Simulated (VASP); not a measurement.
# What goes wrong when PrBi is relaxed with a bad input, part 2 of 2

Aim: see how common mistakes in a VASP relaxation show up, on PrBi. The starting structure is a measured crystal structure from the Crystallography Open Database.

VASP 6.6.1.

Results so far: reference 33.01 Å³ an atom.

The database entry behind the starting cell differs from later determinations by our own check (0.1 to 0.3 % short, probably kX units), so it need not match the best structure at ambient conditions.

## (5) Relaxation with a cutoff far too low

Level of this step: PBEsol, spin-polarised from a ferromagnetic start; plane waves and PAW (Bi_d, Pr) (VASP).

A slip made on purpose: a cutoff far too low. Against step 2 the input has PREC = Normal and ENCUT = 190 (also changed: NELM).

File INCAR:

```
SYSTEM = PrBi
PREC = Normal
ENCUT = 190
EDIFF = 1E-06
NELM = 60
ISMEAR = 1
SIGMA = 0.15
LREAL = .FALSE.
ALGO = Normal
GGA = PS
NBANDS = 21
ISPIN = 2
MAGMOM = 0 2
LMAXMIX = 6
AMIX = 0.2
BMIX = 1E-04
AMIX_MAG = 0.8
BMIX_MAG = 1E-04
LORBIT = 11
LWAVE = .FALSE.
LCHARG = .FALSE.
KPAR = 2
IBRION = 2
NSW = 50
ISIF = 3
EDIFFG = -0.01
```

File POSCAR:

```
PrBi
1.0
    0.0000000000      3.2240000000      3.2240000000
    3.2240000000      0.0000000000      3.2240000000
    3.2240000000      3.2240000000      0.0000000000
Bi Pr
1 1
Direct
    0.5000000000      0.5000000000      0.5000000000
    0.0000000000      0.0000000000      0.0000000000
```

File KPOINTS:

```
Automatic mesh
0
Gamma
12 12 12
0 0 0
```

The projector-augmented-wave data sets are Bi_d and Pr (PBE family, release 64).

The run is started by

```sh
> mpirun -np 2 vasp_std
```

The log of the run:

```text
[... set-up lines as in an earlier step ...]
 entering main loop
       N       E                     dE             d eps       ncg     rms          rms(c)
DAV:   1     0.175411259082E+03    0.17541E+03   -0.81212E+03  6511   0.648E+02
DAV:   2     0.142700831712E+01   -0.17398E+03   -0.17020E+03  6484   0.254E+02
DAV:   3    -0.122621546848E+02   -0.13689E+02   -0.13516E+02  7769   0.741E+01
DAV:   4    -0.127937063423E+02   -0.53155E+00   -0.52527E+00 11036   0.136E+01
[...]
DAV:  21    -0.479580675935E+01    0.54419E-05   -0.70253E-07  5310   0.426E-03    0.325E-02
DAV:  22    -0.479581715640E+01   -0.10397E-04   -0.35026E-06  6944   0.779E-03    0.701E-03
DAV:  23    -0.479581749407E+01   -0.33767E-06   -0.17969E-07  4330   0.229E-03
 -----------------------------------------------------------------------------
|                                                                             |
|               ----> ADVICE to this user running VASP <----                  |
|                                                                             |
[...]
|     E        R   R    R   R    O     O  R   R                               |
|     E        R    R   R    R   O     O  R    R      ###     ###     ###     |
|     EEEEEEE  R     R  R     R  OOOOOOO  R     R     ###     ###     ###     |
|                                                                             |
|     Orbital orthonormalization failed in the inversion of matrix            |
|     LAPACK: Routine ZPOTRF failed! kpoint: 1 spin: 1                        |
|                                                                             |
|     Possible solutions for this issue are:                                  |
|     - Please check whether the atoms are too close to each other.           |
|     - Decreasing POTIM might help during relaxations or MDs.                |
|     - Deleting CHGCAR or WAVECAR if incompatible with the structure.        |
|     - Try calculating without symmetrizing (ISYM = 0 or ISYM = -1).         |
|     - As last resort: using a different PAW for some of the atoms.          |
|                                                                             |
|       ---->  I REFUSE TO CONTINUE WITH THIS SICK JOB ... BYE!!! <----       |
|                                                                             |
 -----------------------------------------------------------------------------

1
1
```

It took 20 s on 2 MPI ranks of AMD EPYC 9R14 (Zen 4), shared host.

VASP stopped with this message: “Orbital orthonormalization failed in the inversion of matrix LAPACK: Routine ZPOTRF failed! kpoint: 1 spin: 1”.

## (6) Relaxation with spin polarisation switched off

A slip made on purpose: spin polarisation switched off. Against step 2 the input has no ISPIN and no MAGMOM (also changed: NELM, NBANDS, LMAXMIX, AMIX, BMIX, AMIX_MAG and BMIX_MAG).

File INCAR:

```
SYSTEM = PrBi
PREC = Accurate
ENCUT = 450
EDIFF = 1E-06
NELM = 100
ISMEAR = 1
SIGMA = 0.15
LREAL = .FALSE.
ALGO = Normal
GGA = PS
NBANDS = 20
LORBIT = 11
LWAVE = .FALSE.
LCHARG = .FALSE.
KPAR = 2
IBRION = 2
NSW = 50
ISIF = 3
EDIFFG = -0.01
```

POSCAR is that of step 5.

KPOINTS is that of step 5.

The run is started by

```sh
> mpirun -np 2 vasp_std
```

The log of the run:

```text
[... set-up lines as in an earlier step ...]
 entering main loop
       N       E                     dE             d eps       ncg     rms          rms(c)
DAV:   1     0.282057016002E+03    0.28206E+03   -0.11786E+04  3108   0.233E+03
DAV:   2     0.212965978254E+02   -0.26076E+03   -0.25586E+03  3912   0.448E+02
DAV:   3    -0.118793245497E+02   -0.33176E+02   -0.32235E+02  4396   0.187E+02
DAV:   4    -0.138142982715E+02   -0.19350E+01   -0.18756E+01  5300   0.420E+01
[...]
DAV:  98    -0.118396550513E+02   -0.16940E+00   -0.48267E+00  4180   0.733E+00    0.237E+00
DAV:  99    -0.116702355713E+02    0.16942E+00   -0.94359E-02  4392   0.581E+00    0.408E+00
DAV: 100    -0.118398101973E+02   -0.16957E+00   -0.48282E+00  4160   0.733E+00
 [... a notice as in an earlier step ...]

   1 F= -.11839810E+02 E0= -.11827239E+02  d E =-.118398E+02
[...]
2 F= -.11550081E+02 E0= -.11561023E+02  d E =0.289730E+00
[...]
3 F= -.11607336E+02 E0= -.11617822E+02  d E =0.232474E+00
[...]
4 F= -.11429178E+02 E0= -.11437521E+02  d E =0.410632E+00
[...]
hard stop encountered!  aborting job ...
[...]
soft stop encountered!  aborting job ...
   5 F= -.11381719E+02 E0= -.11366109E+02  d E =-.468308E-01
 deleting file STOPCAR
```

Wall time 15 min (2 MPI ranks); peak memory 0.47 GiB.

The run was stopped at its time limit, after 5 ionic steps.

## (7) All runs side by side

```
                                          run            ended  volume (Å³/atom)  pressure left (GPa)  core minutes
                                    reference        converged            33.014                -0.01          8.23
a functional's name that the tag doesn't take  stopped by VASP                 -                    -        0.0933
                     too few electronic steps  stopped by VASP                 -                    -         0.647
                         a cutoff far too low  stopped by VASP                 -                    -         0.653
               spin polarisation switched off  cut off by time                 -                    -          29.4
```

Core minutes are wall time times ranks, summed over the relaxations behind a row (those for a bulk modulus apart), on shared hosts.

## (8) Outcome

- volume of the reference: 33.01 Å³/atom
- run with a functional's name that the tag doesn't take: stopped by VASP
- run with too few electronic steps: stopped by VASP
- run with a cutoff far too low: stopped by VASP
- run with spin polarisation switched off: cut off by time

**Reading.** VASP stopped by itself in the runs with a functional's name that the tag doesn't take, too few electronic steps and a cutoff far too low. The run with spin polarisation switched off was cut off by time, so it gives no result to compare. Further runs on this material are not shown.

[Lines on the potential files, build, host, timing and source positions are cut from VASP's logs without a mark.]

[Logs are printed without paths, hosts, clocks, repeated set-up lines and the standing remarks that a program may print on its own settings, such as how far it seeks lower states.]

[Hosts, paths, dates, database ids (printed as entryN), source tags and the programs' standing remarks are cut or masked in the printed files.]
